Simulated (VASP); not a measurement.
# BaPdI4O12 (P1) in VASP: single point with PBE

Aim: the single point of BaPdI4O12 with PBE.

Everything below comes from runs of VASP 6.6.1. Logs are shortened: lines on timing, memory, paths and dates and some standing lists are left out, and cuts for length are marked.

## 1. The structure

The typed cell holds 18 atoms: a = 5.753 Å, b = 7.330 Å, c = 8.119 Å, α = 105.49°, β = 94.39°, γ = 112.42°.

## 2. Single point, PBE

Input file INCAR:

```
PREC     = Accurate       # precision mode
ENCUT    = 520            # plane-wave cutoff, eV
EDIFF    = 1E-6           # SCF threshold, eV
ISMEAR   = -1             # smearing method
SIGMA    = 0.02           # smearing width, eV
LREAL    = Auto         
LASPH    = True           # aspherical terms in the spheres
NELM     = 100            # most SCF steps
ALGO     = Fast           # electronic algorithm
ISIF     = 2              # what is computed and relaxed
LWAVE    = False          # write WAVECAR
LCHARG   = False          # write CHGCAR
GGA      = PE             # functional
NBANDS   = 75             # bands
```

Input file KPOINTS:

```
regular mesh
0
Gamma
  4 3 3
```

Input file POSCAR:

```
BaPdI4O12
1.0
    5.7529000000      0.0000000000      0.0000000000
   -2.7957295428      6.7758981931      0.0000000000
   -0.6210450599     -2.6020503168      7.6656244483
Ba Pd I O
1 1 4 12
Direct
    0.0331580693      0.7446978853      0.7502656797
    0.2407633701      0.7418747932      0.2275300473
    0.3407084773      0.3892103311      0.9251439220
    0.3336842992      0.4354975326      0.4389664143
    0.6433509254      0.0869070155      0.5990311502
    0.7155356552      0.0509367681      0.0949160071
    0.1336702518      0.5349078755      0.9870876188
    0.4628537945      0.3907049908      0.1400739143
    0.0574581209      0.1376756792      0.8449078013
    0.0987938548      0.5206293744      0.3420807532
    0.2010270864      0.4399014521      0.6389633177
    0.6119458212      0.6895808163      0.5236720685
    0.3111326587      0.9532094898      0.4613357116
    0.6605119359      0.3484789759      0.6272233796
    0.5163697727      0.0595129656      0.7978640198
    0.3658039117      0.9620584229      0.1092329110
    0.8524857987      0.0811523167      0.3176045460
    0.7148661962      0.7997333151      0.9781507376
```

Potentials or basis: VASP PAW PBE potentials, release 64 (Ba_sv, Pd, I, O).

Launch:

```bash
cat potpaw_PBE.64/Ba_sv/POTCAR potpaw_PBE.64/Pd/POTCAR potpaw_PBE.64/I/POTCAR potpaw_PBE.64/O/POTCAR > POTCAR
mpirun -np 1 vasp_std > vasp.out
```

OUTCAR:

```text
PREC = Accurate
   ENCUT = 520
   EDIFF = 1E-6
   ISMEAR = -1
   LREAL = Auto
   LASPH = True
   NELM = 100
   ISIF = 2
   GGA = PE

 ion  position               nearest neighbor table
   1  0.033  0.745  0.750-   9 2.72  14 2.72  11 2.73  12 2.76  18 2.76  15 2.77   7 2.91  16 3.01
                            13 3.32   4 3.89   5 3.96   2 3.97   4 4.02   6 4.06   6 4.09   3 4.13
   2  0.241  0.742  0.228-  13 2.00   7 2.00  10 2.02  16 2.02   6 3.28   3 3.32   4 3.33   5 3.35
                             1 3.97
   3  0.341  0.389  0.925-   8 1.83   9 1.84   7 1.89  11 2.57   2 3.32   1 4.13   1 4.14
   4  0.334  0.435  0.439-  12 1.84  11 1.84  10 1.89   8 2.57  14 2.70   2 3.33   1 3.89   1 4.02

   5  0.643  0.087  0.599-  14 1.83  15 1.85  13 1.88  17 2.66  12 2.74   2 3.35   1 3.96
   6  0.716  0.051  0.095-  18 1.83  17 1.84  16 1.89  15 2.62   2 3.28   1 4.06   1 4.09
   7  0.134  0.535  0.987-   3 1.89   2 2.00   1 2.91
   8  0.463  0.391  0.140-   3 1.83   4 2.57
   9  0.057  0.138  0.845-   3 1.84   1 2.72
  10  0.099  0.521  0.342-   4 1.89   2 2.02
  11  0.201  0.440  0.639-   4 1.84   3 2.57   1 2.73
  12  0.612  0.690  0.524-   4 1.84   5 2.74   1 2.76
  13  0.311  0.953  0.461-   5 1.88   2 2.00   1 3.32
  14  0.661  0.348  0.627-   5 1.83   4 2.70   1 2.72
  15  0.516  0.060  0.798-   5 1.85   6 2.62   1 2.77
  16  0.366  0.962  0.109-   6 1.89   2 2.02   1 3.01
  17  0.852  0.081  0.318-   6 1.84   5 2.66
  18  0.715  0.800  0.978-   6 1.83   1 2.76

  LATTYP: Found a triclinic cell.
 ALAT       =    10.9083391670
 B/A-ratio  =     0.6719629714
 C/A-ratio  =     0.9445415891
 COS(alpha) =     0.0024972066
 COS(beta)  =     0.3279327403
 COS(gamma) =     0.8731126640

  Lattice vectors:

 A1 = (   8.5486295428,  -6.7758981931,   0.0000000000)
 A2 = (   2.7957295428,  -6.7758981931,   0.0000000000)
 A3 = (   6.3739450599,   2.6020503168,  -7.6656244483)

Analysis of symmetry for initial positions (statically):
=====================================================================
 Subroutine PRICEL returns:
 Original cell was already a primitive cell.

 Routine SETGRP: Setting up the symmetry group for a
 triclinic supercell.

 Subroutine GETGRP returns: Found  1 space group operations
 (whereof  1 operations were pure point group operations)
 out of a pool of  2 trial point group operations.

The static configuration has the point symmetry C_1 .

Analysis of symmetry for dynamics (positions and initial velocities):
=====================================================================
 Subroutine PRICEL returns:
 Original cell was already a primitive cell.

 Routine SETGRP: Setting up the symmetry group for a
 triclinic supercell.

 Subroutine GETGRP returns: Found  1 space group operations
 (whereof  1 operations were pure point group operations)
 out of a pool of  2 trial point group operations.

The dynamic configuration has the point symmetry C_1 .

 Subroutine INISYM returns: Found  1 space group operations
 (whereof  1 operations are pure point group operations),
 and found     1 'primitive' translations

----------------------------------------------------------------------------------------

                                     Primitive cell

  volume of cell :     298.8142

  direct lattice vectors                    reciprocal lattice vectors
     5.752900000  0.000000000  0.000000000     0.173825375  0.071720194  0.038427782
    -2.795729543  6.775898193  0.000000000     0.000000000  0.147581910  0.050095796
    -0.621045060 -2.602050317  7.665624448     0.000000000  0.000000000  0.130452517

  length of vectors
     5.752900000  7.330000000  8.119000000     0.191926397  0.155852523  0.130452517

  position of ions in fractional coordinates (direct lattice)
     0.033158069  0.744697885  0.750265680
     0.240763370  0.741874793  0.227530047
     0.340708477  0.389210331  0.925143922
     0.333684299  0.435497533  0.438966414
     0.643350925  0.086907016  0.599031150
     0.715535655  0.050936768  0.094916007
[... 10 lines left out ...]
     0.852485799  0.081152317  0.317604546
     0.714866196  0.799733315  0.978150738

  ion indices of the primitive-cell ions
   primitive index   ion index
                 1           1
                 2           2
                 3           3
                 4           4
                 5           5
                 6           6
[... 10 lines left out ...]
                17          17
                18          18

----------------------------------------------------------------------------------------

 KPOINTS: regular mesh

Automatic generation of k-mesh.
 Grid dimensions read from file:
 generate k-points for:    4    3    3

 Generating k-lattice:

  Cartesian coordinates                     Fractional coordinates (reciprocal lattice)
     0.043456344  0.017930049  0.009606946     0.250000000  0.000000000 -0.000000000
     0.000000000  0.049193970  0.016698599     0.000000000  0.333333333  0.000000000
     0.000000000  0.000000000  0.043484172     0.000000000  0.000000000  0.333333333

  Length of vectors
     0.047981599  0.051950841  0.043484172

  Shift w.r.t. Gamma in fractional coordinates (k-lattice)
     0.000000000  0.000000000  0.000000000

 Subroutine IBZKPT returns following result:
 ===========================================

 Found     19 irreducible k-points:

 Following reciprocal coordinates:
            Coordinates               Weight
  0.000000  0.000000  0.000000      1.000000
  0.250000  0.000000 -0.000000      2.000000
  0.500000  0.000000 -0.000000      1.000000
  0.000000  0.333333  0.000000      2.000000
  0.250000  0.333333 -0.000000      2.000000
  0.500000  0.333333  0.000000      2.000000
[... 11 lines left out ...]
  0.500000 -0.333333  0.333333      2.000000
 -0.250000 -0.333333  0.333333      2.000000
   k-points           NKPTS =     19   k-points in BZ     NKDIM =     19   number of bands    NBANDS=     75
   number of dos      NEDOS =    301   number of ions     NIONS =     18
   total plane-waves  NPLWV = 161280
   dimension x,y,z NGX =    48 NGY =   56 NGZ =   60
   dimension x,y,z NGXF=    96 NGYF=  112 NGZF=  120
   ions per type =               1   1   4  12
   NGX,Y,Z   is equivalent  to a cutoff of  13.87, 12.70, 12.29 a.u.
   NGXF,Y,Z  is equivalent  to a cutoff of  27.74, 25.40, 24.57 a.u.
 SYSTEM =  unknown system
   PREC   = accura    normal or accurate (medium, high low for compatibility)
   ISTART =      0    job   : 0-new  1-cont  2-samecut
   ICHARG =      2    charge: 1-file 2-atom 10-const
   ISPIN  =      1    spin polarized calculation?
   LNONCOLLINEAR =      F non collinear calculations
   LSORBIT =      F    spin-orbit coupling
   LASPH  =      T    aspherical Exc in radial PAW
   ENCUT  =  520.0 eV  38.22 Ry    6.18 a.u.  10.70 13.63 15.10*2*pi/ulx,y,z
   NELM   =    100;   NELMIN=  2; NELMDL= -5     # of ELM steps
   EDIFF  = 0.1E-05   stopping-criterion for ELM
   LREAL  =      T    real-space projection
   EDIFFG = 0.1E-04   stopping-criterion for IOM
   NSW    =      0    number of steps for IOM
   IBRION =     -1    ionic relax: 0-MD 1-quasi-New 2-CG
   NFREE  =      0    steps in history (QN), initial steepest desc. (CG)
   ISIF   =      2    stress and relaxation
   ISYM   =      2    0-nonsym 1-usesym 2-fastsym
   POTIM  = 0.5000    time-step for ionic-motion
   TEBEG  =    0.0;   TEEND  =   0.0 temperature during run
   PSTRESS=    0.0 pullay stress
   NELECT =     120.0000    total number of electrons
   NUPDOWN=      -1.0000    fix difference up-down
   EMIN   =  10.00;   EMAX   =-10.00  energy-range for DOS
   EFERMI =   0.00;   METHOD = LEGACY
   ISMEAR =    -1;   SIGMA  =   0.02  broadening in eV -4-tet -1-fermi 0-gaus
   EFERMI_NEDOS =   21; number of points for ismear=-14 and -15
   IALGO  =     68    algorithm
   IMIX   =      4    mixing-type and parameters
     AMIX     =   0.40;   BMIX     =  1.00
     AMIX_MAG =   1.60;   BMIX_MAG =  1.00
  volume/ion in A,a.u.               =      16.60       112.03
  Fermi-wavevector in a.u.,A,eV,Ry     =   1.207818  2.282445 19.848510  1.458824
  Thomas-Fermi vector in A             =   2.343444
   LORBIT       =      0    0 simple, 1 ext, 2 COOP (PROOUT), +10 PAW based schemes
   GGA     = PE    functional components
   LHFCALC =     F    Hartree Fock is set to
   AEXX    =    0.0000 exact exchange contribution
   IVDW    =     0    specifies the selected vdW correction
   LEPSILON=     F    determine dielectric tensor
   LRPA    =     F    only Hartree local field effects (RPA)
 non-spin polarized calculation
 RMM-DIIS sequential band-by-band and
  energy-cutoff  :      520.00
  volume of cell :      298.81
 maximum number of plane-waves:      8064
 NGX is ok and might be reduce to    48
   NGX = 21   NGY = 27   NGZ = 31

 number of electron     119.9999991 magnetization

 Free energy of the ion-electron system (eV)
  ---------------------------------------------------
  ext. energy  EPLUGINS =         0.00000000
  ---------------------------------------------------
  free energy    TOTEN  =       -85.16944519 eV

  energy without entropy =      -85.16944519  energy(sigma->0) =      -85.16944519

 E-fermi :   3.8263     XC(G=0):  -9.4518

 val. band max:        3.3087272508   @ k =   0.0000   0.0000   0.3333
 cond. band min:       5.2475992762   @ k =   0.0000  -0.3333   0.3333
 fundamental gap:      1.9388720254
 Fermi energy:         3.8262705114

 k-point     1 :       0.0000    0.0000    0.0000
  band No.  band energies     occupation
      1     -22.1444      2.00000
      2     -17.5117      2.00000
      3     -17.0684      2.00000
      4     -17.0114      2.00000
      5     -16.9042      2.00000
      6     -14.9429      2.00000
[... 64 lines left out ...]
     71       8.2967      0.00000
     72       8.7748      0.00000

 k-point     2 :       0.2500    0.0000   -0.0000
  band No.  band energies     occupation
      1     -22.1425      2.00000
      2     -17.4666      2.00000
      3     -17.1061      2.00000
      4     -17.0463      2.00000
      5     -16.8804      2.00000
      6     -14.9456      2.00000
[... 1267 lines left out ...]
 k-point    19 :      -0.2500   -0.3333    0.3333
  band No.  band energies     occupation
      1     -22.1417      2.00000
      2     -17.3619      2.00000
      3     -17.1265      2.00000
      4     -17.0872      2.00000
      5     -16.9859      2.00000
      6     -14.9716      2.00000
[... 64 lines left out ...]
     71       8.3127      0.00000
     72       8.6418      0.00000
 [bands above 72 left out]

------------------------ aborting loop because EDIFF is reached ----------------------------------------

  FORCE on cell =-STRESS in cart. coord.  units (eV):
  Direction    XX          YY          ZZ          XY          YZ          ZX
  --------------------------------------------------------------------------------------
  -------------------------------------------------------------------------------------
  Total        3.4526390      3.2925295      2.1152341     -0.1305134      0.4604802     -0.0496578
  in kB       18.5123058     17.6538332     11.3414293     -0.6997847      2.4689955     -0.2662546
  external PRESSURE =      15.8358561 kB  Pullay stress =       0.0000000 kB

 VOLUME and BASIS-vectors are now :
 -----------------------------------------------------------------------------
  energy-cutoff  :      520.00
  volume of cell :      298.81
      direct lattice vectors                 reciprocal lattice vectors
     5.752900000  0.000000000  0.000000000     0.173825375  0.071720194  0.038427782
    -2.795729543  6.775898193  0.000000000     0.000000000  0.147581910  0.050095796
    -0.621045060 -2.602050317  7.665624448     0.000000000  0.000000000  0.130452517

 POSITION                                       TOTAL-FORCE (eV/Angst)
 -----------------------------------------------------------------------------------
     -2.35717      3.09377      5.75125         0.018098      0.025693     -0.005210
     -0.83030      4.43482      1.74416        -0.019697      0.006867     -0.012827
      0.29738      0.22998      7.09181        -0.029654     -0.025785     -0.016762
      0.42950      1.80867      3.36495        -0.001415      0.019637      0.032030
      3.08614     -0.96984      4.59195        -0.023861      0.009089      0.010853
      3.91505      0.09817      0.72759        -0.018068     -0.019701     -0.015417
[... 10 lines left out ...]
      4.48014     -0.27654      2.43464        -0.018422      0.000309     -0.031327
      1.26924      2.87371      7.49814        -0.060177      0.021397      0.065120
 -----------------------------------------------------------------------------------
    total drift:                               -0.010415      0.007568      0.004623

  FREE ENERGIE OF THE ION-ELECTRON SYSTEM (eV)
  ---------------------------------------------------
  free  energy   TOTEN  =       -85.1694451891 eV

  energy  without entropy=      -85.1694451891  energy(sigma->0) =      -85.16944519
```

Run time: 6.6 min. Hardware: 1 thread of Intel Xeon 6975P-C (Granite Rapids), shared host; peak memory 0.56 GiB.

Results:

```yaml
Free_energy: -85.1694 eV
Pressure: 1.6 GPa
Largest_force: 0.119 eV/Å
Band_gap_on_the_k_mesh: 1.94 eV, indirect (least direct gap 2.00 eV)
```

Forces on the atoms (eV/Å):
```
Ba   0.018  0.026 -0.005
Pd  -0.020  0.007 -0.013
I   -0.030 -0.026 -0.017
I   -0.001  0.020  0.032
I   -0.024  0.009  0.011
I   -0.018 -0.020 -0.015
O    0.050 -0.040  0.002
O   -0.034  0.005 -0.018
O   -0.005  0.108  0.049
O    0.040 -0.026  0.027
O    0.071 -0.016 -0.060
O   -0.077 -0.029 -0.042
O    0.036  0.016  0.046
O   -0.023 -0.105 -0.028
O    0.040  0.049 -0.026
O    0.054  0.001  0.023
O   -0.018  0.000 -0.031
O   -0.060  0.021  0.065
```

Levels at points of the mesh, in eV from the valence-band top:
| k point | band 58 | band 59 | band 60 | band 61 | band 62 | band 63 |
| --- | --- | --- | --- | --- | --- | --- |
| (0.00, 0.00, 0.00) | -0.47 | -0.19 | -0.05 | 2.16 | 2.47 | 3.05 |
| (0.50, 0.00, 0.00) | -0.49 | -0.20 | -0.04 | 2.17 | 2.69 | 2.92 |

Caveat: spin-orbit coupling is left out, which moves the levels of the heavy elements; an odd mesh through Γ misses points on the zone boundary, where band edges often lie.
